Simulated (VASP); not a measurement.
# MnCrAs (P4/nmm) in VASP: notebook

The runs below take MnCrAs through single point, relaxation of cell and atoms, with PBE, BLYP+D3, BLYP+D4.

Program: VASP 6.6.1. These are calculated values, not measurements. Logs are shortened: lines on timing, memory, paths and dates and some standing lists are left out, and cuts for length are marked.

### Step 1. Starting point

It takes space group P4/nmm (No. 129, tetragonal). The conventional cell has a = 3.578 Å, b = 3.578 Å, c = 6.126 Å, α = 90.00°, β = 90.00°, γ = 90.00°. As (site symmetry 4mm) is surrounded by 5 Cr at 2.41 to 2.56 Å and 4 Mn at 2.44 Å. Around Mn (site symmetry -4m2) lie 4 As at 2.44 Å and 4 Mn at 2.53 Å and 4 Cr at 2.72 Å. Around Cr (site symmetry 4mm) lie 5 As at 2.41 to 2.56 Å and 4 Mn at 2.72 Å.

The cell comes from a database or a generator and needn't be the stable form of this composition.

### Step 2. Single point, PBE, collinear spin, ferromagnetic start

INCAR

```
SYSTEM = MnCrAs
PREC = Accurate
ENCUT = 520
EDIFF = 1E-6
ISMEAR = 0
SIGMA = 0.014
LREAL = .FALSE.
LASPH = .TRUE.
NELM = 120
ALGO = Normal
ISIF = 2
LWAVE = .FALSE.
LCHARG = .FALSE.
ISPIN = 2
MAGMOM = 0 0 4 4 3 3
LORBIT = 11
LMAXMIX = 4
GGA = PE
```

KPOINTS

```
regular mesh
0
G
  8 8 5
  0 0 0
```

POSCAR

```
MnCrAs
1.0
    3.5779930000      0.0000000000      0.0000000000
    0.0000000000      3.5779930000      0.0000000000
    0.0000000000      0.0000000000      6.1262650000
As Mn Cr
2 2 2
Direct
    0.5000000000      0.0000000000      0.7280640000
    0.0000000000      0.5000000000      0.2719360000
    0.5000000000      0.5000000000      0.0000000000
    0.0000000000      0.0000000000      0.0000000000
    0.5000000000      0.0000000000      0.3347100000
    0.0000000000      0.5000000000      0.6652900000
```

Potentials or basis: VASP PAW PBE potentials, release 64 (As, Mn_pv, Cr_pv).

Started as:

```console
> cat potpaw_PBE.64/As/POTCAR potpaw_PBE.64/Mn_pv/POTCAR potpaw_PBE.64/Cr_pv/POTCAR > POTCAR
> mpirun -np 1 vasp_std > vasp.out
```

OUTCAR:

```text
SYSTEM = MnCrAs
   PREC = Accurate
   ENCUT = 520
   EDIFF = 1E-6
   ISMEAR = 0
   LREAL = .FALSE.
   LASPH = .TRUE.
   NELM = 120
   ISIF = 2
   ISPIN = 2
   LORBIT = 11
   GGA = PE

 ion  position               nearest neighbor table
   1  0.500  0.000  0.728-   5 2.41   4 2.44   3 2.44   3 2.44   4 2.44   6 2.56   6 2.56   6 2.56
                             6 2.56
   2  0.000  0.500  0.272-   6 2.41   4 2.44   3 2.44   4 2.44   3 2.44   5 2.56   5 2.56   5 2.56
                             5 2.56
   3  0.500  0.500  0.000-   1 2.44   2 2.44   1 2.44   2 2.44   4 2.53   4 2.53   4 2.53   4 2.53
                             5 2.72   6 2.72   6 2.72   5 2.72
   4  0.000  0.000  0.000-   1 2.44   2 2.44   2 2.44   1 2.44   3 2.53   3 2.53   3 2.53   3 2.53
                             5 2.72   6 2.72   5 2.72   6 2.72
   5  0.500  0.000  0.335-   1 2.41   2 2.56   2 2.56   2 2.56   2 2.56   3 2.72   4 2.72   4 2.72
                             3 2.72
   6  0.000  0.500  0.665-   2 2.41   1 2.56   1 2.56   1 2.56   1 2.56   4 2.72   4 2.72   3 2.72
                             3 2.72

  LATTYP: Found a simple tetragonal cell.
 ALAT       =     3.5779930000
 C/A-ratio  =     1.7122070949

  Lattice vectors:

 A1 = (   3.5779930000,   0.0000000000,   0.0000000000)
 A2 = (   0.0000000000,   3.5779930000,   0.0000000000)
 A3 = (   0.0000000000,   0.0000000000,   6.1262650000)

Analysis of symmetry for initial positions (statically):
=====================================================================
 Subroutine PRICEL returns:
 Original cell was already a primitive cell.

 Routine SETGRP: Setting up the symmetry group for a
 simple tetragonal supercell.

 Subroutine GETGRP returns: Found 16 space group operations
 (whereof  8 operations were pure point group operations)
 out of a pool of 16 trial point group operations.

The static configuration has the point symmetry D_2d.
 The point group associated with its full space group is D_4h.

Analysis of symmetry for dynamics (positions and initial velocities):
=====================================================================
 Subroutine PRICEL returns:
 Original cell was already a primitive cell.

 Routine SETGRP: Setting up the symmetry group for a
 simple tetragonal supercell.

 Subroutine GETGRP returns: Found 16 space group operations
 (whereof  8 operations were pure point group operations)
 out of a pool of 16 trial point group operations.

The dynamic configuration has the point symmetry D_2d.
 The point group associated with its full space group is D_4h.

Analysis of structural, dynamic, and magnetic symmetry:
=====================================================================
 Subroutine PRICEL returns:
 Original cell was already a primitive cell.

 Routine SETGRP: Setting up the symmetry group for a
 simple tetragonal supercell.

 Subroutine GETGRP returns: Found 16 space group operations
 (whereof  8 operations were pure point group operations)
 out of a pool of 16 trial point group operations.

The overall configuration has the point symmetry D_2d.
 The point group associated with its full space group is D_4h.

 Subroutine INISYM returns: Found 16 space group operations
 (whereof  8 operations are pure point group operations),
 and found     1 'primitive' translations

----------------------------------------------------------------------------------------

                                     Primitive cell

  volume of cell :      78.4287

  direct lattice vectors                    reciprocal lattice vectors
     3.577993000  0.000000000  0.000000000     0.279486293  0.000000000  0.000000000
     0.000000000  3.577993000  0.000000000     0.000000000  0.279486293  0.000000000
     0.000000000  0.000000000  6.126265000     0.000000000  0.000000000  0.163231594

  length of vectors
     3.577993000  3.577993000  6.126265000     0.279486293  0.279486293  0.163231594

  position of ions in fractional coordinates (direct lattice)
     0.500000000  0.000000000  0.728064000
     0.000000000  0.500000000  0.271936000
     0.500000000  0.500000000  0.000000000
     0.000000000  0.000000000  0.000000000
     0.500000000  0.000000000  0.334710000
     0.000000000  0.500000000  0.665290000
[... 64 lines left out ...]
   number of dos      NEDOS =    301   number of ions     NIONS =      6
   total plane-waves  NPLWV =  37632
   dimension x,y,z NGX =    28 NGY =   28 NGZ =   48
   dimension x,y,z NGXF=    56 NGYF=   56 NGZF=   96
   ions per type =               2   2   2
   NGX,Y,Z   is equivalent  to a cutoff of  13.01, 13.01, 13.03 a.u.
   NGXF,Y,Z  is equivalent  to a cutoff of  26.02, 26.02, 26.05 a.u.
 SYSTEM =  MnCrAs
   PREC   = accura    normal or accurate (medium, high low for compatibility)
   ISTART =      0    job   : 0-new  1-cont  2-samecut
   ICHARG =      2    charge: 1-file 2-atom 10-const
   ISPIN  =      2    spin polarized calculation?
   LNONCOLLINEAR =      F non collinear calculations
   LSORBIT =      F    spin-orbit coupling
   LASPH  =      T    aspherical Exc in radial PAW
   ENCUT  =  520.0 eV  38.22 Ry    6.18 a.u.   6.65  6.65 11.39*2*pi/ulx,y,z
   NELM   =    120;   NELMIN=  2; NELMDL= -5     # of ELM steps
   EDIFF  = 0.1E-05   stopping-criterion for ELM
   LREAL  =      F    real-space projection
   EDIFFG = 0.1E-04   stopping-criterion for IOM
   NSW    =      0    number of steps for IOM
   IBRION =     -1    ionic relax: 0-MD 1-quasi-New 2-CG
   NFREE  =      0    steps in history (QN), initial steepest desc. (CG)
   ISIF   =      2    stress and relaxation
   ISYM   =      2    0-nonsym 1-usesym 2-fastsym
   POTIM  = 0.5000    time-step for ionic-motion
   TEBEG  =    0.0;   TEEND  =   0.0 temperature during run
   PSTRESS=    0.0 pullay stress
   NELECT =      60.0000    total number of electrons
   NUPDOWN=      -1.0000    fix difference up-down
   EMIN   =  10.00;   EMAX   =-10.00  energy-range for DOS
   EFERMI =   0.00;   METHOD = LEGACY
   ISMEAR =     0;   SIGMA  =   0.01  broadening in eV -4-tet -1-fermi 0-gaus
   EFERMI_NEDOS =   21; number of points for ismear=-14 and -15
   IALGO  =     38    algorithm
   IMIX   =      4    mixing-type and parameters
     AMIX     =   0.40;   BMIX     =  1.00
     AMIX_MAG =   1.60;   BMIX_MAG =  1.00
  volume/ion in A,a.u.               =      13.07        88.21
  Fermi-wavevector in a.u.,A,eV,Ry     =   1.497271  2.829431 30.501807  2.241820
  Thomas-Fermi vector in A             =   2.609180
   LORBIT       =     11    0 simple, 1 ext, 2 COOP (PROOUT), +10 PAW based schemes
   GGA     = PE    functional components
   LHFCALC =     F    Hartree Fock is set to
   AEXX    =    0.0000 exact exchange contribution
   IVDW    =     0    specifies the selected vdW correction
   LEPSILON=     F    determine dielectric tensor
   LRPA    =     F    only Hartree local field effects (RPA)
 spin polarized calculation
 Gauss-broadening in eV      SIGMA  =   0.01
  energy-cutoff  :      520.00
  volume of cell :       78.43
 maximum number of plane-waves:      2129
 NGX is ok and might be reduce to    28
   NGX = 13   NGY = 13   NGZ = 23

 number of electron      60.0000000 magnetization      14.0000000

 number of electron      59.9999998 magnetization       5.5629786

 Free energy of the ion-electron system (eV)
  ---------------------------------------------------
  ext. energy  EPLUGINS =         0.00000000
  ---------------------------------------------------
  free energy    TOTEN  =       -46.62855487 eV

  energy without entropy =      -46.62797005  energy(sigma->0) =      -46.62826246

 E-fermi :   9.6874     XC(G=0): -12.6683

 val. band max:        9.6850301440   @ k =   0.3750   0.3750   0.0000
 cond. band min:       9.6936870882   @ k =   0.5000   0.3750   0.4000
 fundamental gap:      0.0086569442
 Fermi energy:         9.6873702603

 spin component 1

 k-point     1 :       0.0000    0.0000    0.0000
  band No.  band energies     occupation
      1     -39.1362      1.00000
      2     -39.1362      1.00000
      3     -39.0622      1.00000
      4     -38.9837      1.00000
      5     -38.8451      1.00000
      6     -38.8451      1.00000
[... 1069 lines left out ...]
     41      14.9362      0.00000
     42      14.9362      0.00000

 [... further k-points ...]

 spin component 2

 k-point     1 :       0.0000    0.0000    0.0000
  band No.  band energies     occupation
      1     -37.4343      1.00000
      2     -37.4144      1.00000
      3     -37.4144      1.00000
      4     -37.3488      1.00000
      5     -37.1022      1.00000
      6     -37.1022      1.00000
[... 1069 lines left out ...]
     41      15.4147      0.00000
     42      15.4147      0.00000

 [... further k-points ...]

 [bands above 42 left out]

------------------------ aborting loop because EDIFF is reached ----------------------------------------

  FORCE on cell =-STRESS in cart. coord.  units (eV):
  Direction    XX          YY          ZZ          XY          YZ          ZX
  --------------------------------------------------------------------------------------
  -------------------------------------------------------------------------------------
  Total        0.0330372      0.0330372      0.4919716      0.0000000      0.0000000      0.0000000
  in kB        0.6748995      0.6748995     10.0502260      0.0000000      0.0000000      0.0000000
  external PRESSURE =       3.8000083 kB  Pullay stress =       0.0000000 kB

 VOLUME and BASIS-vectors are now :
 -----------------------------------------------------------------------------
  energy-cutoff  :      520.00
  volume of cell :       78.43
      direct lattice vectors                 reciprocal lattice vectors
     3.577993000  0.000000000  0.000000000     0.279486293  0.000000000  0.000000000
     0.000000000  3.577993000  0.000000000     0.000000000  0.279486293  0.000000000
     0.000000000  0.000000000  6.126265000     0.000000000  0.000000000  0.163231594

 POSITION                                       TOTAL-FORCE (eV/Angst)
 -----------------------------------------------------------------------------------
      1.78900      0.00000      4.46031         0.000000      0.000000     -0.013326
      0.00000      1.78900      1.66595         0.000000     -0.000000      0.013326
      1.78900      1.78900      0.00000        -0.000000     -0.000000      0.000000
      0.00000      0.00000      0.00000         0.000000      0.000000      0.000000
      1.78900      0.00000      2.05052         0.000000      0.000000      0.199145
      0.00000      1.78900      4.07574        -0.000000      0.000000     -0.199145
 -----------------------------------------------------------------------------------
    total drift:                                0.000000      0.000000     -0.000000

  FREE ENERGIE OF THE ION-ELECTRON SYSTEM (eV)
  ---------------------------------------------------
  free  energy   TOTEN  =       -46.6285548650 eV

  energy  without entropy=      -46.6279700483  energy(sigma->0) =      -46.62826246

 total charge

# of ion       s       p       d       tot
------------------------------------------
    1        1.171   1.622   0.127   2.919
    2        1.171   1.622   0.127   2.919
    3        0.330   6.364   5.240  11.935
    4        0.330   6.364   5.240  11.935
    5        0.275   6.257   4.259  10.791
    6        0.275   6.257   4.259  10.791
--------------------------------------------------
tot          3.552  28.486  19.252  51.291

 magnetization (x)

# of ion       s       p       d       tot
------------------------------------------
    1       -0.009  -0.072   0.011  -0.070
    2       -0.009  -0.072   0.011  -0.070
    3        0.004   0.012   1.572   1.589
    4        0.004   0.012   1.572   1.589
    5        0.005   0.002   1.208   1.216
    6        0.005   0.002   1.208   1.216
--------------------------------------------------
tot          0.002  -0.114   5.582   5.469
```

Run time: 3.2 min. Hardware: 1 thread of Intel Xeon 6975P-C (Granite Rapids), shared host; peak memory 0.36 GiB.

Results:

```
Free energy                                           : -46.6286 eV
Pressure                                              : 0.4 GPa
Largest force                                         : 0.199 eV/Å
Band gap on the k mesh                                : none (metal or under the smearing width)
Net moment                                            : 5.56 μB per cell
Site moments                                          : As -0.07; Mn +1.59; Cr +1.22 μB
Valence electrons inside the program's atomic spheres : As 2.92; Mn 11.94; Cr 10.79
```

Forces on the atoms (eV/Å):
```
As   0.000  0.000 -0.013
As   0.000  0.000  0.013
Mn   0.000  0.000  0.000
Mn   0.000  0.000  0.000
Cr   0.000  0.000  0.199
Cr   0.000  0.000 -0.199
```

Caveat: only a ferromagnetic start was run, and an antiferromagnetic order may lie lower in energy.

### Step 3. Relaxation of cell and atoms, BLYP+D3, collinear spin, ferromagnetic start

INCAR

```
AGGAC = 1.0
AGGAX = 1.0
ALDAC = 0.0
ALDAX = 1.0
ALGO = Fast
EDIFF = 1E-7
EDIFFG = -0.01
ENCUT = 600
GGA = B5
IBRION = 2
ISIF = 3
ISMEAR = -1
ISPIN = 2
IVDW = 11
LASPH = True
LCHARG = False
LMAXMIX = 4
LORBIT = 11
LREAL = False
LWAVE = False
MAGMOM = 0 0 4 4 3 3
NELM = 120
NSW = 40
PREC = Accurate
SIGMA = 0.05
VDW_S6 = 1.0
VDW_S8 = 1.682
VDW_SR = 1.094
VDW_SR8 = 1.0
```

KPOINTS

```
k-points
0
Gamma
  6 6 4
```

POSCAR is that of step 2.

Potentials or basis: VASP PAW PBE potentials, release 64 (As, Mn_pv, Cr_pv).

Started as:

```console
> cat potpaw_PBE.64/As/POTCAR potpaw_PBE.64/Mn_pv/POTCAR potpaw_PBE.64/Cr_pv/POTCAR > POTCAR
> mpirun -np 1 vasp_std > vasp.out
```

Run time: 14 min. Hardware: 1 thread of Intel Xeon 6975P-C (Granite Rapids), shared host; peak memory 0.38 GiB.

The run converged. Its results:

```yaml
Free_energy: -44.1063 eV
Relaxed_volume: 12.94 Å³/atom
Relaxed_cell: a = 3.563 Å, b = 3.563 Å, c = 6.118 Å, α = 90.00°, β = 90.00°, γ = 90.00°
Space_group_after_relaxing_to_0.05_Å: P4/nmm (No. 129)
Energy_gained_by_relaxing: 1.1 meV/atom
Ionic_steps: 9
Pressure_after_relaxing: 0.1 GPa
Largest_force_after_relaxing: 0.007 eV/Å
Band_gap_on_the_k_mesh: none (metal or under the smearing width)
Net_moment: 5.08 μB per cell
Site_moments: As -0.06; Mn +1.45; Cr +1.11 μB
Valence_electrons_inside_the_program's_atomic_spheres: As 2.98; Mn 11.99; Cr 10.85
Dispersion_energy_per_atom: -0.719 eV
```

Forces on the atoms (eV/Å):
```
As   0.000  0.000  0.000
As   0.000  0.000  0.000
Mn   0.000  0.000  0.000
Mn   0.000  0.000  0.000
Cr   0.000  0.000  0.007
Cr   0.000  0.000 -0.007
```

The path:
| step | energy change (eV) | largest force (eV/Å) | pressure (GPa) | volume (Å³) |
| --- | --- | --- | --- | --- |
| 1 | 0.0000 | 0.1774 | -1.36 | 78.43 |
| 2 | -0.0041 | 0.0524 | 1.08 | 77.17 |
| 3 | -0.0054 | 0.0965 | 0.24 | 77.58 |
| 4 | -0.0062 | 0.0053 | -0.01 | 77.68 |
| 5 | -0.0062 | 0.0139 | -0.05 | 77.69 |
| 6 | -0.0063 | 0.0110 | 0.03 | 77.66 |
| 7 | -0.0063 | 0.0115 | 0.00 | 77.66 |
| 8 | -0.0063 | 0.0106 | 0.04 | 77.66 |
| 9 | -0.0063 | 0.0070 | 0.10 | 77.65 |

Final structure:
```
As Mn Cr
1.0
     3.56258    0.00000    0.00000
     0.00000    3.56258    0.00000
     0.00000    0.00000    6.11841
As Mn Cr
2 2 2
Cartesian
  1.7813 0.0000 4.4444
  0.0000 1.7813 1.6740
  1.7813 1.7813 0.0000
  0.0000 0.0000 0.0000
  1.7813 0.0000 2.0572
  0.0000 1.7813 4.0612
```

Levels at points of the mesh, in eV from the Fermi level:
Spin up:
```csv
k point,band 30,band 31,band 32,band 33,band 34,band 35
"(0.00, 0.00, 0.00)",-0.65,-0.15,-0.15,-0.09,-0.06,0.43
"(0.50, 0.00, 0.00)",-0.98,-0.59,-0.59,0.11,0.11,0.48
"(0.50, 0.50, 0.00)",-0.79,-0.70,-0.70,-0.01,-0.01,1.01
"(0.00, 0.00, 0.50)",-0.94,-0.86,-0.51,-0.06,0.20,1.45
"(0.50, 0.00, 0.50)",-1.14,-0.49,-0.49,0.12,0.12,0.35
"(0.50, 0.50, 0.50)",-0.80,-0.47,-0.47,0.01,0.01,0.73
```
Spin down:
```
           k point  band 25  band 26  band 27  band 28  band 29  band 30  band 31  band 32
(0.00, 0.00, 0.00)    -0.88    -0.88    -0.65    -0.17     0.25     0.50     1.02     1.02
(0.50, 0.00, 0.00)    -0.90    -0.90     0.03     0.03     0.28     0.28     0.76     0.76
(0.50, 0.50, 0.00)    -1.29    -1.29     0.37     0.37     0.53     0.53     0.59     0.59
(0.00, 0.00, 0.50)    -1.15    -0.96    -0.96    -0.35     0.18     0.18     0.41     0.44
(0.50, 0.00, 0.50)    -0.40    -0.40    -0.38    -0.38     0.12     0.12     0.95     0.95
(0.50, 0.50, 0.50)    -1.56    -1.56     0.57     0.57     0.67     0.67     0.68     0.68
```

Caveat: the PAW data sets were made with another functional, which shifts forces and pressure a little; only a ferromagnetic start was run, and an antiferromagnetic order may lie lower in energy; pairwise dispersion overbinds metals, which lowers pressure and volume.

[end of part 1 of 2]
